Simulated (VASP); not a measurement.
# CdAg (P4/mmm) in VASP: a series of runs, part 2 of 2

VASP 6.6.1. Earlier steps stand in the parts before.

## (3) Single point, PBEsol (strain +0.050 along x and y, +0.000 along z, atoms carried along)

The input, INCAR:

```
ALGO = Fast
EDIFF = 1E-6
ENCUT = 520
GGA = PS
ISIF = 2
ISMEAR = 0
LASPH = True
LCHARG = True
LELF = True
LREAL = False
LVHAR = True
LWAVE = False
NBANDS = 18
NELM = 100
PREC = Accurate
SIGMA = 0.15
```

The input, KPOINTS:

```
k-points
0
Gamma
  14 14 14
```

The input, POSCAR:

```
CdAg
1.0
    3.4965000000      0.0000000000      0.0000000000
    0.0000000000      3.4965000000      0.0000000000
    0.0000000000      0.0000000000      3.3300000000
Cd Ag
1 1
Direct
    0.5000000000      0.5000000000      0.5000000000
    0.0000000000      0.0000000000      0.0000000000
```

Potentials or basis: VASP PAW PBE potentials, release 64 (Cd, Ag).

Command:

```sh
> cat potpaw_PBE.64/Cd/POTCAR potpaw_PBE.64/Ag/POTCAR > POTCAR
> mpirun -np 1 vasp_std > vasp.out
```

OUTCAR:

```text
EDIFF = 1E-6
   ENCUT = 520
   GGA = PS
   ISIF = 2
   ISMEAR = 0
   LASPH = True
   LREAL = False
   NELM = 100
   PREC = Accurate

 ion  position               nearest neighbor table
   1  0.500  0.500  0.500-   2 2.98   2 2.98   2 2.98   2 2.98   2 2.98   2 2.98   2 2.98   2 2.98

   2  0.000  0.000  0.000-   1 2.98   1 2.98   1 2.98   1 2.98   1 2.98   1 2.98   1 2.98   1 2.98

  LATTYP: Found a simple tetragonal cell.
 ALAT       =     3.4965000000
 C/A-ratio  =     0.9523809524

  Lattice vectors:

[... 194 lines left out ...]
      5      -3.7868      2.00000
      6      -3.4385      2.00000
[... 481 lines left out ...]
      5      -3.8077      2.00000
      6      -1.2389      2.00000
[... 10 lines left out ...]
     17      17.8900      0.00000
     18      17.9687      0.00000

 [... further k-points ...]
[... 5 lines left out ...]
  --------------------------------------------------------------------------------------
  -------------------------------------------------------------------------------------
  Total       -2.0243440     -2.0243440     -1.9543269      0.0000000      0.0000000      0.0000000
  in kB      -79.6679408    -79.6679408    -76.9124216      0.0000000      0.0000000      0.0000000
  external PRESSURE =     -78.7494344 kB  Pullay stress =       0.0000000 kB

 VOLUME and BASIS-vectors are now :
 -----------------------------------------------------------------------------
  energy-cutoff  :      520.00
  volume of cell :       40.71
      direct lattice vectors                 reciprocal lattice vectors
     3.496500000  0.000000000  0.000000000     0.286000286  0.000000000  0.000000000
     0.000000000  3.496500000  0.000000000     0.000000000  0.286000286  0.000000000
     0.000000000  0.000000000  3.330000000     0.000000000  0.000000000  0.300300300

 POSITION                                       TOTAL-FORCE (eV/Angst)
 -----------------------------------------------------------------------------------
      1.74825      1.74825      1.66500         0.000000      0.000000      0.000000
      0.00000      0.00000      0.00000         0.000000      0.000000      0.000000
 -----------------------------------------------------------------------------------
    total drift:                                0.000000      0.000000      0.000000

  FREE ENERGIE OF THE ION-ELECTRON SYSTEM (eV)
  ---------------------------------------------------
  free  energy   TOTEN  =        -4.5348834376 eV

  energy  without entropy=       -4.5288379577  energy(sigma->0) =       -4.53186070
```

Run time: 100 s. Hardware: 1 thread of Intel Xeon Platinum 8488C (Sapphire Rapids), shared host; peak memory 0.33 GiB.

Results:

| Property | Result |
| --- | --- |
| Free energy | -4.5349 eV |
| Pressure | -7.9 GPa |
| Band gap on the k mesh | none (metal or under the smearing width) |

Stress tensor (GPa, compression positive):
```
-7.97  0.00  0.00
 0.00 -7.97  0.00
 0.00  0.00 -7.69
```

Levels at points of the mesh, in eV from the Fermi level:
```
           k point  band 9  band 10  band 11  band 12  band 13  band 14  band 15  band 16
(0.00, 0.00, 0.00)   -4.14    -4.10    -4.10     4.40     4.40     5.69     8.18     9.77
(0.50, 0.00, 0.00)   -4.58    -4.54    -4.20    -2.88     9.04     9.50    10.22    10.24
(0.50, 0.50, 0.00)   -4.19    -3.94    -1.32    -1.32     0.70     1.23    11.18    12.03
(0.00, 0.00, 0.50)   -4.70    -4.27    -4.14    -2.48     9.45     9.45     9.87     9.87
(0.50, 0.00, 0.50)   -4.22    -3.84    -1.12    -1.03     1.11     1.69    10.21    11.14
(0.50, 0.50, 0.50)   -3.91    -3.81     1.94     3.73     3.81     3.95     4.01     4.01
```

Caveat: the PAW data sets were made with another functional, which shifts forces and pressure a little.

## (4) Single point, PBEsol (strain +0.025 along x and y, +0.050 along z, atoms carried along)

Changes to INCAR since step 3:

```diff
@@ -7,6 +7,4 @@
 LASPH = True
-LCHARG = True
-LELF = True
+LCHARG = False
 LREAL = False
-LVHAR = True
 LWAVE = False
```

KPOINTS is that of step 3.

The input, POSCAR:

```
CdAg
1.0
    3.4132500000      0.0000000000      0.0000000000
    0.0000000000      3.4132500000      0.0000000000
    0.0000000000      0.0000000000      3.4965000000
Cd Ag
1 1
Direct
    0.5000000000      0.5000000000      0.5000000000
    0.0000000000      0.0000000000      0.0000000000
```

Command:

```sh
> cat potpaw_PBE.64/Cd/POTCAR potpaw_PBE.64/Ag/POTCAR > POTCAR
> mpirun -np 1 vasp_std > vasp.out
```

Wall time 98 s (1 thread of Intel Xeon Platinum 8488C (Sapphire Rapids), shared host); peak memory 0.33 GiB.

Results (log left out):

* Free energy: -4.5346 eV
* Pressure: -7.9 GPa
* Band gap on the k mesh: none (metal or under the smearing width)

Stress tensor (GPa, compression positive):
```
-8.02  0.00  0.00
 0.00 -8.02  0.00
 0.00  0.00 -7.78
```

Levels at points of the mesh, in eV from the Fermi level:
| k point | band 10 | band 11 | band 12 | band 13 | band 14 | band 15 |
| --- | --- | --- | --- | --- | --- | --- |
| (0.00, 0.00, 0.00) | -4.14 | -4.12 | 4.39 | 5.01 | 5.01 | 8.31 |
| (0.50, 0.00, 0.00) | -4.38 | -4.26 | -2.70 | 9.23 | 9.66 | 9.79 |
| (0.50, 0.50, 0.00) | -3.87 | -1.10 | -1.10 | 1.09 | 1.65 | 10.19 |
| (0.00, 0.00, 0.50) | -4.59 | -4.22 | -2.90 | 9.60 | 9.60 | 10.09 |
| (0.50, 0.00, 0.50) | -3.91 | -1.24 | -1.19 | 0.89 | 1.44 | 10.65 |
| (0.50, 0.50, 0.50) | -3.85 | 1.90 | 3.89 | 3.89 | 3.91 | 3.91 |

Caveat: the PAW data sets were made with another functional, which shifts forces and pressure a little.

## (5) Single point, PBEsol (strain +0.050 along x and y, +0.025 along z, atoms carried along)

The input, INCAR:

```
PREC     = Accurate       # precision mode
ENCUT    = 520            # plane-wave cutoff, eV
EDIFF    = 1E-7           # SCF threshold, eV
ISMEAR   = 0              # smearing method
SIGMA    = 0.15           # smearing width, eV
LREAL    = False          # projectors in reciprocal space
LASPH    = True           # aspherical terms in the spheres
NELM     = 60             # most SCF steps
ALGO     = Fast           # electronic algorithm
ISIF     = 2              # what is computed and relaxed
LWAVE    = False          # write WAVECAR
LCHARG   = True           # write CHGCAR
GGA      = PS             # functional
LELF     = True           # ELF
LVHAR    = True         
NBANDS   = 18             # bands
```

The input, KPOINTS:

```
regular mesh
0
Gamma
  14 14 14
```

The input, POSCAR:

```
CdAg
1.0
    3.4965000000      0.0000000000      0.0000000000
    0.0000000000      3.4965000000      0.0000000000
    0.0000000000      0.0000000000      3.4132500000
Cd Ag
1 1
Direct
    0.5000000000      0.5000000000      0.5000000000
    0.0000000000      0.0000000000      0.0000000000
```

Command:

```sh
> cat potpaw_PBE.64/Cd/POTCAR potpaw_PBE.64/Ag/POTCAR > POTCAR
> mpirun -np 1 vasp_std > vasp.out
```

It took 1.9 min on 1 thread of Intel Xeon Platinum 8488C (Sapphire Rapids), shared host; peak memory 0.34 GiB.

The run converged. Its results:

```yaml
Free_energy: -4.4819 eV
Pressure: -9.0 GPa
Band_gap_on_the_k_mesh: none (metal or under the smearing width)
```

Levels at points of the mesh, in eV from the Fermi level:
```tsv
k point	band 10	band 11	band 12	band 13	band 14	band 15
(0.00, 0.00, 0.00)	-4.08	-4.08	4.55	4.55	5.17	8.05
(0.50, 0.00, 0.00)	-4.45	-4.18	-2.80	9.11	9.59	9.67
(0.50, 0.50, 0.00)	-3.89	-1.18	-1.18	0.72	1.29	10.62
(0.00, 0.00, 0.50)	-4.24	-4.21	-2.61	9.30	9.30	9.77
(0.50, 0.00, 0.50)	-3.84	-1.09	-1.04	0.92	1.51	10.16
(0.50, 0.50, 0.50)	-3.81	1.80	3.78	3.80	3.81	3.91
```

Caveat: the PAW data sets were made with another functional, which shifts forces and pressure a little.

## (6) Overview

```csv
cell,further INCAR settings,gap on the mesh (eV),pressure (GPa)
"strain +0.050 along x and y, -0.025 along z, atoms carried along",ALGO = Fast; EDIFF = 1e-07; NBANDS = 18,none,-6.5
"strain +0.050 along x and y, +0.000 along z, atoms carried along",ALGO = Fast; EDIFF = 1e-06; NBANDS = 18,none,-7.9
"strain +0.025 along x and y, +0.050 along z, atoms carried along",ALGO = Fast; EDIFF = 1e-06; NBANDS = 18,none,-7.9
"strain +0.050 along x and y, +0.025 along z, atoms carried along",ALGO = Fast; EDIFF = 1e-07; NBANDS = 18,none,-9.0
```

Alike in all rows: task single point; level PBEsol; potentials or basis VASP PAW PBE potentials, release 64 (Cd, Ag); no spin polarisation; k mesh 14 × 14 × 14; cutoff (eV) 520; smearing gaussian 0.15 eV.

Caveats: the PAW data sets were made with another functional, which shifts forces and pressure a little.

Absolute energies hang on the potentials; compare differences alone.
